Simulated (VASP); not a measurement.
# TiPd (P4/mmm) in VASP: notebook

Runs on TiPd. Level: PBEsol. Tasks: single point.

All numbers are computed with VASP 6.6.1; they aren't measurements. Logs are shortened: lines on timing, memory, paths and dates and some standing lists are left out, and cuts for length are marked.

## 1. The cell of the first run

It takes space group P4/mmm (No. 123, tetragonal). Conventional cell: a = 3.180 Å, b = 3.180 Å, c = 3.275 Å, α = 90.00°, β = 90.00°, γ = 90.00°. Ti (site symmetry 4/mmm) has 8 Pd at 2.78 Å and 6 Ti at 3.18 to 3.28 Å within 3.7 Å. Within 3.7 Å of Pd (site symmetry 4/mmm) lie 8 Ti at 2.78 Å and 6 Pd at 3.18 to 3.28 Å.

## 2. Single point, PBEsol (strain +0.0300 x Voigt [0, 0, 1, 0, 0, 0])

Contents of INCAR:

```
  PREC = Accurate
  ENCUT = 520
  EDIFF = 1E-6
  ISMEAR = 0
  SIGMA = 0.15
  LREAL = False
  LASPH = True
  NELM = 60
  ALGO = Fast
  ISIF = 2
  LWAVE = False
  LCHARG = True
  GGA = PS
  LELF = True
  LVHAR = True
  NBANDS = 18
```

Contents of KPOINTS:

```
Automatic mesh
0
Gamma
  16 16 16
```

Contents of POSCAR:

```
TiPd
1.0
    3.1800000000      0.0000000000      0.0000000000
    0.0000000000      3.1800000000      0.0000000000
    0.0000000000      0.0000000000      3.2754000000
Ti Pd
1 1
Direct
    0.5000000000      0.5000000000      0.5000000000
    0.0000000000      0.0000000000      0.0000000000
```

Potentials or basis: VASP PAW PBE potentials, release 64 (Ti_sv, Pd).

Command:

```console
$ cat potpaw_PBE.64/Ti_sv/POTCAR potpaw_PBE.64/Pd/POTCAR > POTCAR
$ mpirun -np 1 vasp_std > vasp.out
```

OUTCAR:

```text
PREC = Accurate
   ENCUT = 520
   EDIFF = 1E-6
   ISMEAR = 0
   LREAL = False
   LASPH = True
   NELM = 60
   ISIF = 2
   GGA = PS

 ion  position               nearest neighbor table
   1  0.500  0.500  0.500-   2 2.78   2 2.78   2 2.78   2 2.78   2 2.78   2 2.78   2 2.78   2 2.78

   2  0.000  0.000  0.000-   1 2.78   1 2.78   1 2.78   1 2.78   1 2.78   1 2.78   1 2.78   1 2.78

  LATTYP: Found a simple tetragonal cell.
 ALAT       =     3.1800000000
 C/A-ratio  =     1.0300000000

  Lattice vectors:

 A1 = (   3.1800000000,   0.0000000000,   0.0000000000)
 A2 = (   0.0000000000,   3.1800000000,   0.0000000000)
 A3 = (   0.0000000000,   0.0000000000,   3.2754000000)

Analysis of symmetry for initial positions (statically):
=====================================================================
 Subroutine PRICEL returns:
 Original cell was already a primitive cell.

 Routine SETGRP: Setting up the symmetry group for a
 simple tetragonal supercell.

 Subroutine GETGRP returns: Found 16 space group operations
 (whereof 16 operations were pure point group operations)
 out of a pool of 16 trial point group operations.

The static configuration has the point symmetry D_4h.

Analysis of symmetry for dynamics (positions and initial velocities):
=====================================================================
 Subroutine PRICEL returns:
 Original cell was already a primitive cell.

 Routine SETGRP: Setting up the symmetry group for a
 simple tetragonal supercell.

 Subroutine GETGRP returns: Found 16 space group operations
 (whereof 16 operations were pure point group operations)
 out of a pool of 16 trial point group operations.

The dynamic configuration has the point symmetry D_4h.

 Subroutine INISYM returns: Found 16 space group operations
 (whereof 16 operations are pure point group operations),
 and found     1 'primitive' translations

----------------------------------------------------------------------------------------

                                     Primitive cell

  volume of cell :      33.1222

  direct lattice vectors                    reciprocal lattice vectors
     3.180000000  0.000000000  0.000000000     0.314465409  0.000000000  0.000000000
     0.000000000  3.180000000  0.000000000     0.000000000  0.314465409  0.000000000
     0.000000000  0.000000000  3.275400000     0.000000000  0.000000000  0.305306222

  length of vectors
     3.180000000  3.180000000  3.275400000     0.314465409  0.314465409  0.305306222

  position of ions in fractional coordinates (direct lattice)
     0.500000000  0.500000000  0.500000000
     0.000000000  0.000000000  0.000000000

  ion indices of the primitive-cell ions
   primitive index   ion index
                 1           1
                 2           2

----------------------------------------------------------------------------------------

 KPOINTS: Automatic mesh

Automatic generation of k-mesh.
 Grid dimensions read from file:
 generate k-points for:   16   16   16

 Generating k-lattice:

  Cartesian coordinates                     Fractional coordinates (reciprocal lattice)
     0.019654088  0.000000000  0.000000000     0.062500000  0.000000000  0.000000000
     0.000000000  0.019654088  0.000000000     0.000000000  0.062500000  0.000000000
     0.000000000  0.000000000  0.019081639     0.000000000  0.000000000  0.062500000

  Length of vectors
     0.019654088  0.019654088  0.019081639

  Shift w.r.t. Gamma in fractional coordinates (k-lattice)
     0.000000000  0.000000000  0.000000000

 Subroutine IBZKPT returns following result:
 ===========================================

 Found    405 irreducible k-points:

 Following reciprocal coordinates:
            Coordinates               Weight
  0.000000  0.000000  0.000000      1.000000
  0.062500  0.000000  0.000000      4.000000
  0.125000  0.000000  0.000000      4.000000
  0.187500  0.000000  0.000000      4.000000
  0.250000  0.000000  0.000000      4.000000
  0.312500  0.000000  0.000000      4.000000
[... 16 lines left out ...]
  0.437500  0.125000  0.000000      8.000000
  0.500000  0.125000  0.000000      4.000000
 [... further k-points ...]
   k-points           NKPTS =    405   k-points in BZ     NKDIM =    405   number of bands    NBANDS=     18
   number of dos      NEDOS =    301   number of ions     NIONS =      2
   total plane-waves  NPLWV =  13824
   dimension x,y,z NGX =    24 NGY =   24 NGZ =   24
   dimension x,y,z NGXF=    48 NGYF=   48 NGZF=   48
   ions per type =               1   1
   NGX,Y,Z   is equivalent  to a cutoff of  12.55, 12.55, 12.18 a.u.
   NGXF,Y,Z  is equivalent  to a cutoff of  25.09, 25.09, 24.36 a.u.
 SYSTEM =  unknown system
   PREC   = accura    normal or accurate (medium, high low for compatibility)
   ISTART =      0    job   : 0-new  1-cont  2-samecut
   ICHARG =      2    charge: 1-file 2-atom 10-const
   ISPIN  =      1    spin polarized calculation?
   LNONCOLLINEAR =      F non collinear calculations
   LSORBIT =      F    spin-orbit coupling
   LASPH  =      T    aspherical Exc in radial PAW
   ENCUT  =  520.0 eV  38.22 Ry    6.18 a.u.   5.91  5.91  6.09*2*pi/ulx,y,z
   NELM   =     60;   NELMIN=  2; NELMDL= -5     # of ELM steps
   EDIFF  = 0.1E-05   stopping-criterion for ELM
   LREAL  =      F    real-space projection
   EDIFFG = 0.1E-04   stopping-criterion for IOM
   NSW    =      0    number of steps for IOM
   IBRION =     -1    ionic relax: 0-MD 1-quasi-New 2-CG
   NFREE  =      0    steps in history (QN), initial steepest desc. (CG)
   ISIF   =      2    stress and relaxation
   ISYM   =      2    0-nonsym 1-usesym 2-fastsym
   POTIM  = 0.5000    time-step for ionic-motion
   TEBEG  =    0.0;   TEEND  =   0.0 temperature during run
   PSTRESS=    0.0 pullay stress
   NELECT =      22.0000    total number of electrons
   NUPDOWN=      -1.0000    fix difference up-down
   EMIN   =  10.00;   EMAX   =-10.00  energy-range for DOS
   EFERMI =   0.00;   METHOD = LEGACY
   ISMEAR =     0;   SIGMA  =   0.15  broadening in eV -4-tet -1-fermi 0-gaus
   EFERMI_NEDOS =   21; number of points for ismear=-14 and -15
   IALGO  =     68    algorithm
   IMIX   =      4    mixing-type and parameters
     AMIX     =   0.40;   BMIX     =  1.00
     AMIX_MAG =   1.60;   BMIX_MAG =  1.00
  volume/ion in A,a.u.               =      16.56       111.76
  Fermi-wavevector in a.u.,A,eV,Ry     =   1.428377  2.699241 27.759436  2.040261
  Thomas-Fermi vector in A             =   2.548445
   LORBIT       =      0    0 simple, 1 ext, 2 COOP (PROOUT), +10 PAW based schemes
   GGA     = PS    functional components
   LHFCALC =     F    Hartree Fock is set to
   AEXX    =    0.0000 exact exchange contribution
   IVDW    =     0    specifies the selected vdW correction
   LEPSILON=     F    determine dielectric tensor
   LRPA    =     F    only Hartree local field effects (RPA)
 non-spin polarized calculation
 RMM-DIIS sequential band-by-band and
 Gauss-broadening in eV      SIGMA  =   0.15
  energy-cutoff  :      520.00
  volume of cell :       33.12
 maximum number of plane-waves:       920
 NGX is ok and might be reduce to    24
   NGX = 11   NGY = 11   NGZ = 13

 number of electron      21.9999995 magnetization

 Free energy of the ion-electron system (eV)
  ---------------------------------------------------
  ext. energy  EPLUGINS =         0.00000000
  ---------------------------------------------------
  free energy    TOTEN  =       -15.18806452 eV

  energy without entropy =      -15.15029578  energy(sigma->0) =      -15.16918015

 E-fermi :   9.0856     XC(G=0): -12.2835

 val. band max:        9.0836880964   @ k =   0.1875   0.0625   0.3125
 cond. band min:       9.0858172704   @ k =   0.3750   0.2500   0.2500
 fundamental gap:      0.0021291740
 Fermi energy:         9.0856288566

 k-point     1 :       0.0000    0.0000    0.0000
  band No.  band energies     occupation
      1     -48.2806      2.00000
      2     -24.5573      2.00000
      3     -24.5164      2.00000
      4     -24.5164      2.00000
      5       1.9220      2.00000
      6       4.1851      2.00000
[... 10 lines left out ...]
     17      17.1323      0.00000
     18      17.1329      0.00000

 k-point     2 :       0.0625    0.0000    0.0000
  band No.  band energies     occupation
      1     -48.2800      2.00000
      2     -24.5569      2.00000
      3     -24.5225      2.00000
      4     -24.5161      2.00000
      5       1.9923      2.00000
      6       4.2141      2.00000
[... 10 lines left out ...]
     17      16.7815      0.00000
     18      17.3073      0.00000

 k-point     3 :       0.1250    0.0000    0.0000
  band No.  band energies     occupation
      1     -48.2785      2.00000
      2     -24.5558      2.00000
      3     -24.5397      2.00000
      4     -24.5150      2.00000
      5       2.1998      2.00000
      6       4.2927      2.00000
[... 10 lines left out ...]
     17      16.9925      0.00000
     18      17.7993      0.00000

 k-point     4 :       0.1875    0.0000    0.0000
  band No.  band energies     occupation
      1     -48.2761      2.00000
      2     -24.5653      2.00000
      3     -24.5542      2.00000
      4     -24.5134      2.00000
      5       2.5329      2.00000
      6       4.4139      2.00000
[... 10 lines left out ...]
     17      17.7643      0.00000
     18      18.5372      0.00000

 k-point     5 :       0.2500    0.0000    0.0000
  band No.  band energies     occupation
      1     -48.2733      2.00000
      2     -24.5955      2.00000
      3     -24.5524      2.00000
      4     -24.5115      2.00000
      5       2.9691      2.00000
      6       4.5683      2.00000
[... 10 lines left out ...]
     17      18.7040      0.00000
     18      19.4526      0.00000

 k-point     6 :       0.3125    0.0000    0.0000
  band No.  band energies     occupation
      1     -48.2706      2.00000
      2     -24.6255      2.00000
      3     -24.5505      2.00000
      4     -24.5096      2.00000
      5       3.4663      2.00000
      6       4.7391      2.00000
[... 10 lines left out ...]
     17      19.7581      0.00000
     18      20.4930      0.00000

 k-point     7 :       0.3750    0.0000    0.0000
  band No.  band energies     occupation
      1     -48.2682      2.00000
      2     -24.6508      2.00000
      3     -24.5489      2.00000
      4     -24.5080      2.00000
      5       3.9479      2.00000
      6       4.9014      2.00000
[... 10 lines left out ...]
     17      20.8857      0.00000
     18      21.6154      0.00000

 k-point     8 :       0.4375    0.0000    0.0000
  band No.  band energies     occupation
      1     -48.2667      2.00000
      2     -24.6677      2.00000
      3     -24.5479      2.00000
      4     -24.5069      2.00000
      5       4.2986      2.00000
      6       5.0221      2.00000
[... 10 lines left out ...]
     17      22.0371      0.00000
     18      22.7827      0.00000
[... 229 lines left out ...]
     17      17.2182      0.00000
     18      18.2231      0.00000

 k-point    20 :       0.2500    0.1250    0.0000
  band No.  band energies     occupation
      1     -48.2714      2.00000
      2     -24.5931      2.00000
      3     -24.5505      2.00000
      4     -24.5336      2.00000
      5       3.1902      2.00000
      6       4.6578      2.00000
[... 10 lines left out ...]
     17      17.9671      0.00000
     18      19.0587      0.00000

 k-point    21 :       0.3125    0.1250    0.0000
  band No.  band energies     occupation
      1     -48.2686      2.00000
      2     -24.6226      2.00000
      3     -24.5485      2.00000
      4     -24.5313      2.00000
      5       3.6454      2.00000
      6       4.8055      2.00000
[... 10 lines left out ...]
     17      18.7912      0.00000
     18      20.0273      0.00000

 k-point    22 :       0.3750    0.1250    0.0000
  band No.  band energies     occupation
      1     -48.2663      2.00000
      2     -24.6476      2.00000
      3     -24.5468      2.00000
      4     -24.5294      2.00000
      5       4.0794      2.00000
      6       4.9443      2.00000
[... 10 lines left out ...]
     17      19.6363      0.00000
     18      21.0892      0.00000

 k-point    23 :       0.4375    0.1250    0.0000
  band No.  band energies     occupation
      1     -48.2648      2.00000
      2     -24.6642      2.00000
      3     -24.5456      2.00000
      4     -24.5281      2.00000
      5       4.4071      2.00000
      6       5.0539      2.00000
[... 10 lines left out ...]
     17      20.4574      0.00000
     18      22.1946      0.00000

 k-point    24 :       0.5000    0.1250    0.0000
  band No.  band energies     occupation
      1     -48.2643      2.00000
      2     -24.6700      2.00000
      3     -24.5452      2.00000
      4     -24.5277      2.00000
      5       4.5359      2.00000
      6       5.1180      2.00000
[... 10 lines left out ...]
     17      21.0118      0.00000
     18      21.8061      0.00000

 [... further k-points ...]

------------------------ aborting loop because EDIFF is reached ----------------------------------------

  FORCE on cell =-STRESS in cart. coord.  units (eV):
  Direction    XX          YY          ZZ          XY          YZ          ZX
  --------------------------------------------------------------------------------------
  -------------------------------------------------------------------------------------
  Total       -2.2920872     -2.2920872     -2.1429851      0.0000000      0.0000000     -0.0000000
  in kB     -110.8723184   -110.8723184   -103.6599867      0.0000000      0.0000000     -0.0000000
  external PRESSURE =    -108.4682078 kB  Pullay stress =       0.0000000 kB

 VOLUME and BASIS-vectors are now :
 -----------------------------------------------------------------------------
  energy-cutoff  :      520.00
  volume of cell :       33.12
      direct lattice vectors                 reciprocal lattice vectors
     3.180000000  0.000000000  0.000000000     0.314465409  0.000000000  0.000000000
     0.000000000  3.180000000  0.000000000     0.000000000  0.314465409  0.000000000
     0.000000000  0.000000000  3.275400000     0.000000000  0.000000000  0.305306222

 POSITION                                       TOTAL-FORCE (eV/Angst)
 -----------------------------------------------------------------------------------
      1.59000      1.59000      1.63770         0.000000      0.000000      0.000000
      0.00000      0.00000      0.00000         0.000000      0.000000      0.000000
 -----------------------------------------------------------------------------------
    total drift:                                0.000000      0.000000     -0.000000

  FREE ENERGIE OF THE ION-ELECTRON SYSTEM (eV)
  ---------------------------------------------------
  free  energy   TOTEN  =       -15.1880645195 eV

  energy  without entropy=      -15.1502957841  energy(sigma->0) =      -15.16918015
```

Wall time 4.5 min (1 thread of Intel Xeon Platinum 8259CL at 2.50GHz (Skylake/Cascade Lake), shared host); peak memory 0.35 GiB.

What came out:

```yaml
Free_energy: -15.1881 eV
Pressure: -10.8 GPa
Band_gap_on_the_k_mesh: zero (bands 11 and 12 overlap by 2.16 eV)
```

Caveat: the cell differs from its parent crystal (strain +0.0300 x Voigt [0, 0, 1, 0, 0, 0]); the cell stands under tension; the PAW data sets were made with another functional, which shifts forces and pressure a little.

## 3. Single point, PBEsol (strain +0.0400 x Voigt [0, 0, 1, 0, 0, 0])

Contents of INCAR:

```
PREC = Accurate
ENCUT = 520
EDIFF = 1E-7
ISMEAR = 0
SIGMA = 0.15
LREAL = F
LASPH = T
NELM = 80
ALGO = Fast
ISIF = 2
LWAVE = F
LCHARG = F
GGA = PS
NBANDS = 18
```

KPOINTS is that of step 2.

POSCAR, as its differences from that of step 2:

```diff
@@ -4,3 +4,3 @@
     0.0000000000      3.1800000000      0.0000000000
-    0.0000000000      0.0000000000      3.2754000000
+    0.0000000000      0.0000000000      3.3072000000
 Ti Pd
```

Potentials or basis: VASP PAW PBE potentials, release 64 (Ti_sv, Pd).

Command:

```console
$ cat potpaw_PBE.64/Ti_sv/POTCAR potpaw_PBE.64/Pd/POTCAR > POTCAR
$ mpirun -np 1 vasp_std > vasp.out
```

It took 7.7 min on 1 thread of Intel Xeon Platinum 8259CL at 2.50GHz (Skylake/Cascade Lake), shared host; peak memory 0.36 GiB.

It converged, with:

| Item | Value |
| --- | --- |
| Free energy | -15.1663 eV |
| Pressure | -12.0 GPa |
| Band gap on the k mesh | zero (bands 11 and 12 overlap by 2.17 eV) |

Stress tensor (GPa, compression positive):
```
-12.27   0.00   0.00
  0.00 -12.27   0.00
  0.00   0.00 -11.43
```

Levels at points of the mesh, in eV from the Fermi level:
| k point | band 9 | band 10 | band 11 | band 12 | band 13 | band 14 |
| --- | --- | --- | --- | --- | --- | --- |
| (0.00, 0.00, 0.00) | -2.92 | -2.75 | 0.30 | 0.53 | 2.00 | 2.00 |
| (0.50, 0.00, 0.00) | -3.12 | -2.53 | -0.74 | -0.43 | 0.18 | 0.44 |
| (0.50, 0.50, 0.00) | -1.77 | -0.53 | 0.63 | 0.63 | 1.02 | 2.02 |
| (0.00, 0.00, 0.50) | -3.08 | -2.44 | -0.89 | -0.84 | 0.48 | 0.48 |
| (0.50, 0.00, 0.50) | -1.92 | -0.78 | 0.36 | 0.39 | 0.71 | 2.00 |
| (0.50, 0.50, 0.50) | -1.74 | -1.65 | -1.53 | -1.53 | 2.10 | 2.28 |

Caveat: the cell differs from its parent crystal (strain +0.0400 x Voigt [0, 0, 1, 0, 0, 0]); the cell stands under tension; the PAW data sets were made with another functional, which shifts forces and pressure a little.
